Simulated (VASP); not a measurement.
# NbRu (P4/mmm) in VASP: single point with PBEsol

Aim: the single point of NbRu with PBEsol.

Everything below comes from runs of VASP 6.6.1. Logs are shortened: lines on timing, memory, paths and dates and some standing lists are left out, and cuts for length are marked.

## Step 1: The cell of the first run

It takes space group P4/mmm (No. 123, tetragonal). Conventional cell: a = 3.343 Å, b = 3.343 Å, c = 3.025 Å, α = 90.00°, β = 90.00°, γ = 90.00°. Within 3.7 Å of Nb (site symmetry 4/mmm) lie 8 Ru at 2.81 Å and 6 Nb at 3.02 to 3.34 Å. Within 3.7 Å of Ru (site symmetry 4/mmm) lie 8 Nb at 2.81 Å and 6 Ru at 3.02 to 3.34 Å.

## Step 2: Single point, PBEsol (strain +0.050 along x and y, -0.050 along z)

File INCAR:

```
  ALGO = Fast
  EDIFF = 1E-7
  ENCUT = 520
  GGA = PS
  ISIF = 2
  ISMEAR = 0
  LASPH = True
  LCHARG = False
  LREAL = False
  LWAVE = False
  NBANDS = 20
  NELM = 80
  PREC = Accurate
  SIGMA = 0.15
```

File KPOINTS:

```
k-points
0
Gamma
  16 16 16
```

File POSCAR:

```
NbRu
1.0
    3.3432000000      0.0000000000      0.0000000000
    0.0000000000      3.3432000000      0.0000000000
    0.0000000000      0.0000000000      3.0248000000
Nb Ru
1 1
Direct
    0.0000000000      0.0000000000      0.0000000000
    0.5000000000      0.5000000000      0.5000000000
```

Potentials or basis: VASP PAW PBE potentials, release 64 (Nb_sv, Ru_pv).

Started as:

```bash
cat potpaw_PBE.64/Nb_sv/POTCAR potpaw_PBE.64/Ru_pv/POTCAR > POTCAR
mpirun -np 1 vasp_std > vasp.out
```

OUTCAR:

```text
EDIFF = 1E-7
   ENCUT = 520
   GGA = PS
   ISIF = 2
   ISMEAR = 0
   LASPH = True
   LREAL = False
   NELM = 80
   PREC = Accurate

 ion  position               nearest neighbor table
   1  0.000  0.000  0.000-   2 2.81   2 2.81   2 2.81   2 2.81   2 2.81   2 2.81   2 2.81   2 2.81

   2  0.500  0.500  0.500-   1 2.81   1 2.81   1 2.81   1 2.81   1 2.81   1 2.81   1 2.81   1 2.81

  LATTYP: Found a simple tetragonal cell.
 ALAT       =     3.3432000000
 C/A-ratio  =     0.9047619048

  Lattice vectors:

 A1 = (   3.3432000000,   0.0000000000,   0.0000000000)
 A2 = (   0.0000000000,   3.3432000000,   0.0000000000)
 A3 = (   0.0000000000,   0.0000000000,   3.0248000000)

Analysis of symmetry for initial positions (statically):
=====================================================================
 Subroutine PRICEL returns:
 Original cell was already a primitive cell.

 Routine SETGRP: Setting up the symmetry group for a
 simple tetragonal supercell.

 Subroutine GETGRP returns: Found 16 space group operations
 (whereof 16 operations were pure point group operations)
 out of a pool of 16 trial point group operations.

The static configuration has the point symmetry D_4h.

Analysis of symmetry for dynamics (positions and initial velocities):
=====================================================================
 Subroutine PRICEL returns:
 Original cell was already a primitive cell.

 Routine SETGRP: Setting up the symmetry group for a
 simple tetragonal supercell.

 Subroutine GETGRP returns: Found 16 space group operations
 (whereof 16 operations were pure point group operations)
 out of a pool of 16 trial point group operations.

The dynamic configuration has the point symmetry D_4h.

 Subroutine INISYM returns: Found 16 space group operations
 (whereof 16 operations are pure point group operations),
 and found     1 'primitive' translations

----------------------------------------------------------------------------------------

                                     Primitive cell

  volume of cell :      33.8081

  direct lattice vectors                    reciprocal lattice vectors
     3.343200000  0.000000000  0.000000000     0.299114621  0.000000000  0.000000000
     0.000000000  3.343200000  0.000000000     0.000000000  0.299114621  0.000000000
     0.000000000  0.000000000  3.024800000     0.000000000  0.000000000  0.330600370

  length of vectors
     3.343200000  3.343200000  3.024800000     0.299114621  0.299114621  0.330600370

  position of ions in fractional coordinates (direct lattice)
     0.000000000  0.000000000  0.000000000
     0.500000000  0.500000000  0.500000000

  ion indices of the primitive-cell ions
   primitive index   ion index
                 1           1
                 2           2

----------------------------------------------------------------------------------------

 KPOINTS: k-points

Automatic generation of k-mesh.
 Grid dimensions read from file:
 generate k-points for:   16   16   16

 Generating k-lattice:

  Cartesian coordinates                     Fractional coordinates (reciprocal lattice)
     0.018694664  0.000000000  0.000000000     0.062500000  0.000000000  0.000000000
     0.000000000  0.018694664  0.000000000     0.000000000  0.062500000  0.000000000
     0.000000000  0.000000000  0.020662523     0.000000000  0.000000000  0.062500000

  Length of vectors
     0.018694664  0.018694664  0.020662523

  Shift w.r.t. Gamma in fractional coordinates (k-lattice)
     0.000000000  0.000000000  0.000000000

 Subroutine IBZKPT returns following result:
 ===========================================

 Found    405 irreducible k-points:

 Following reciprocal coordinates:
            Coordinates               Weight
  0.000000  0.000000  0.000000      1.000000
  0.062500  0.000000  0.000000      4.000000
  0.125000  0.000000  0.000000      4.000000
  0.187500  0.000000  0.000000      4.000000
  0.250000  0.000000  0.000000      4.000000
  0.312500  0.000000  0.000000      4.000000
[... 16 lines left out ...]
  0.437500  0.125000  0.000000      8.000000
  0.500000  0.125000  0.000000      4.000000
 [... further k-points ...]
   k-points           NKPTS =    405   k-points in BZ     NKDIM =    405   number of bands    NBANDS=     20
   number of dos      NEDOS =    301   number of ions     NIONS =      2
   total plane-waves  NPLWV =  18816
   dimension x,y,z NGX =    28 NGY =   28 NGZ =   24
   dimension x,y,z NGXF=    56 NGYF=   56 NGZF=   48
   ions per type =               1   1
   NGX,Y,Z   is equivalent  to a cutoff of  13.92, 13.92, 13.19 a.u.
   NGXF,Y,Z  is equivalent  to a cutoff of  27.85, 27.85, 26.38 a.u.
 SYSTEM =  unknown system
   PREC   = accura    normal or accurate (medium, high low for compatibility)
   ISTART =      0    job   : 0-new  1-cont  2-samecut
   ICHARG =      2    charge: 1-file 2-atom 10-const
   ISPIN  =      1    spin polarized calculation?
   LNONCOLLINEAR =      F non collinear calculations
   LSORBIT =      F    spin-orbit coupling
   LASPH  =      T    aspherical Exc in radial PAW
   ENCUT  =  520.0 eV  38.22 Ry    6.18 a.u.   6.22  6.22  5.62*2*pi/ulx,y,z
   NELM   =     80;   NELMIN=  2; NELMDL= -5     # of ELM steps
   EDIFF  = 0.1E-06   stopping-criterion for ELM
   LREAL  =      F    real-space projection
   EDIFFG = 0.1E-05   stopping-criterion for IOM
   NSW    =      0    number of steps for IOM
   IBRION =     -1    ionic relax: 0-MD 1-quasi-New 2-CG
   NFREE  =      0    steps in history (QN), initial steepest desc. (CG)
   ISIF   =      2    stress and relaxation
   ISYM   =      2    0-nonsym 1-usesym 2-fastsym
   POTIM  = 0.5000    time-step for ionic-motion
   TEBEG  =    0.0;   TEEND  =   0.0 temperature during run
   PSTRESS=    0.0 pullay stress
   NELECT =      27.0000    total number of electrons
   NUPDOWN=      -1.0000    fix difference up-down
   EMIN   =  10.00;   EMAX   =-10.00  energy-range for DOS
   EFERMI =   0.00;   METHOD = LEGACY
   ISMEAR =     0;   SIGMA  =   0.15  broadening in eV -4-tet -1-fermi 0-gaus
   EFERMI_NEDOS =   21; number of points for ismear=-14 and -15
   IALGO  =     68    algorithm
   IMIX   =      4    mixing-type and parameters
     AMIX     =   0.40;   BMIX     =  1.00
     AMIX_MAG =   1.60;   BMIX_MAG =  1.00
  volume/ion in A,a.u.               =      16.90       114.07
  Fermi-wavevector in a.u.,A,eV,Ry     =   1.518876  2.870259 31.388423  2.306984
  Thomas-Fermi vector in A             =   2.627938
   LORBIT       =      0    0 simple, 1 ext, 2 COOP (PROOUT), +10 PAW based schemes
   GGA     = PS    functional components
   LHFCALC =     F    Hartree Fock is set to
   AEXX    =    0.0000 exact exchange contribution
   IVDW    =     0    specifies the selected vdW correction
   LEPSILON=     F    determine dielectric tensor
   LRPA    =     F    only Hartree local field effects (RPA)
 non-spin polarized calculation
 RMM-DIIS sequential band-by-band and
 Gauss-broadening in eV      SIGMA  =   0.15
  energy-cutoff  :      520.00
  volume of cell :       33.81
 maximum number of plane-waves:       932
 NGX is ok and might be reduce to    28
   NGX = 13   NGY = 13   NGZ = 11

 number of electron      27.0000003 magnetization

 Free energy of the ion-electron system (eV)
  ---------------------------------------------------
  ext. energy  EPLUGINS =         0.00000000
  ---------------------------------------------------
  free energy    TOTEN  =       -21.26128482 eV

  energy without entropy =      -21.22864718  energy(sigma->0) =      -21.24496600

 E-fermi :  11.2604     XC(G=0): -12.9703

 val. band max:       11.2599361119   @ k =   0.5000   0.4375   0.2500
 cond. band min:      11.2605898282   @ k =   0.4375   0.3750   0.0000
 fundamental gap:      0.0006537163
 Fermi energy:        11.2603664506

 k-point     1 :       0.0000    0.0000    0.0000
  band No.  band energies     occupation
      1     -44.1398      2.00000
      2     -31.4794      2.00000
      3     -31.4794      2.00000
      4     -31.3427      2.00000
      5     -20.0813      2.00000
      6     -20.0813      2.00000
[... 12 lines left out ...]
     19      18.5770      0.00000
     20      18.5770      0.00000

 k-point     2 :       0.0625    0.0000    0.0000
  band No.  band energies     occupation
      1     -44.1393      2.00000
      2     -31.4811      2.00000
      3     -31.4790      2.00000
      4     -31.3425      2.00000
      5     -20.0909      2.00000
      6     -20.0814      2.00000
[... 12 lines left out ...]
     19      18.3426      0.00000
     20      18.9077      0.00000

 k-point     3 :       0.1250    0.0000    0.0000
  band No.  band energies     occupation
      1     -44.1379      2.00000
      2     -31.4861      2.00000
      3     -31.4779      2.00000
      4     -31.3417      2.00000
      5     -20.1183      2.00000
      6     -20.0819      2.00000
[... 12 lines left out ...]
     19      17.7258      0.00000
     20      19.7228      0.00000

 k-point     4 :       0.1875    0.0000    0.0000
  band No.  band energies     occupation
      1     -44.1358      2.00000
      2     -31.4935      2.00000
      3     -31.4764      2.00000
      4     -31.3405      2.00000
      5     -20.1590      2.00000
      6     -20.0825      2.00000
[... 12 lines left out ...]
     19      16.9084      0.00000
     20      20.7870      0.00000

 k-point     5 :       0.2500    0.0000    0.0000
  band No.  band energies     occupation
      1     -44.1333      2.00000
      2     -31.5021      2.00000
      3     -31.4745      2.00000
      4     -31.3391      2.00000
      5     -20.2066      2.00000
      6     -20.0833      2.00000
[... 12 lines left out ...]
     19      16.0692      0.00000
     20      21.9793      0.00000

 k-point     6 :       0.3125    0.0000    0.0000
  band No.  band energies     occupation
      1     -44.1309      2.00000
      2     -31.5108      2.00000
      3     -31.4726      2.00000
      4     -31.3378      2.00000
      5     -20.2539      2.00000
      6     -20.0840      2.00000
[... 12 lines left out ...]
     19      15.3606      0.00000
     20      23.2365      0.00000

 k-point     7 :       0.3750    0.0000    0.0000
  band No.  band energies     occupation
      1     -44.1288      2.00000
      2     -31.5181      2.00000
      3     -31.4710      2.00000
      4     -31.3366      2.00000
      5     -20.2937      2.00000
      6     -20.0847      2.00000
[... 12 lines left out ...]
     19      14.8952      0.00000
     20      24.5482      0.00000
[... 277 lines left out ...]
 k-point    20 :       0.2500    0.1250    0.0000
  band No.  band energies     occupation
      1     -44.1310      2.00000
      2     -31.5032      2.00000
      3     -31.4821      2.00000
      4     -31.3383      2.00000
      5     -20.2036      2.00000
      6     -20.1136      2.00000
[... 12 lines left out ...]
     19      16.7096      0.00000
     20      20.9401      0.00000

 k-point    21 :       0.3125    0.1250    0.0000
  band No.  band energies     occupation
      1     -44.1284      2.00000
      2     -31.5121      2.00000
      3     -31.4812      2.00000
      4     -31.3369      2.00000
      5     -20.2483      2.00000
      6     -20.1131      2.00000
[... 12 lines left out ...]
     19      15.8544      0.00000
     20      21.9475      0.00000

 k-point    22 :       0.3750    0.1250    0.0000
  band No.  band energies     occupation
      1     -44.1262      2.00000
      2     -31.5197      2.00000
      3     -31.4804      2.00000
      4     -31.3358      2.00000
      5     -20.2860      2.00000
      6     -20.1126      2.00000
[... 12 lines left out ...]
     19      15.1848      0.00000
     20      22.8564      0.00000

 k-point    23 :       0.4375    0.1250    0.0000
  band No.  band energies     occupation
      1     -44.1247      2.00000
      2     -31.5249      2.00000
      3     -31.4798      2.00000
      4     -31.3351      2.00000
      5     -20.3111      2.00000
      6     -20.1122      2.00000
[... 12 lines left out ...]
     19      14.7857      0.00000
     20      23.5873      0.00000

 k-point    24 :       0.5000    0.1250    0.0000
  band No.  band energies     occupation
      1     -44.1242      2.00000
      2     -31.5266      2.00000
      3     -31.4796      2.00000
      4     -31.3348      2.00000
      5     -20.3199      2.00000
      6     -20.1120      2.00000
[... 12 lines left out ...]
     19      14.6595      0.00000
     20      24.0014      0.00000

 [... further k-points ...]
[... 5 lines left out ...]
  --------------------------------------------------------------------------------------
  -------------------------------------------------------------------------------------
  Total       -4.2586622     -4.2586622     -3.2371418      0.0000000      0.0000000     -0.0000000
  in kB     -201.8191614   -201.8191614   -153.4090282      0.0000000      0.0000000     -0.0000000
  external PRESSURE =    -185.6824503 kB  Pullay stress =       0.0000000 kB

 VOLUME and BASIS-vectors are now :
 -----------------------------------------------------------------------------
  energy-cutoff  :      520.00
  volume of cell :       33.81
      direct lattice vectors                 reciprocal lattice vectors
     3.343200000  0.000000000  0.000000000     0.299114621  0.000000000  0.000000000
     0.000000000  3.343200000  0.000000000     0.000000000  0.299114621  0.000000000
     0.000000000  0.000000000  3.024800000     0.000000000  0.000000000  0.330600370

 POSITION                                       TOTAL-FORCE (eV/Angst)
 -----------------------------------------------------------------------------------
      0.00000      0.00000      0.00000         0.000000      0.000000      0.000000
      1.67160      1.67160      1.51240         0.000000      0.000000      0.000000
 -----------------------------------------------------------------------------------
    total drift:                                0.000000      0.000000      0.000000

  FREE ENERGIE OF THE ION-ELECTRON SYSTEM (eV)
  ---------------------------------------------------
  free  energy   TOTEN  =       -21.2612848250 eV

  energy  without entropy=      -21.2286471814  energy(sigma->0) =      -21.24496600
```

Run time: 11 min. Hardware: 1 thread of Oxide Virtual Turin-like, shared host; peak memory 0.34 GiB.

Results:

```yaml
Free_energy: -21.2613 eV
Pressure: -18.6 GPa
Band_gap_on_the_k_mesh: zero (an odd number of electrons rules out a gap without spin polarisation)
```

Caveat: the cell differs from its parent crystal (strain +0.050 along x and y, -0.050 along z); the cell stands under tension; the PAW data sets were made with another functional, which shifts forces and pressure a little.
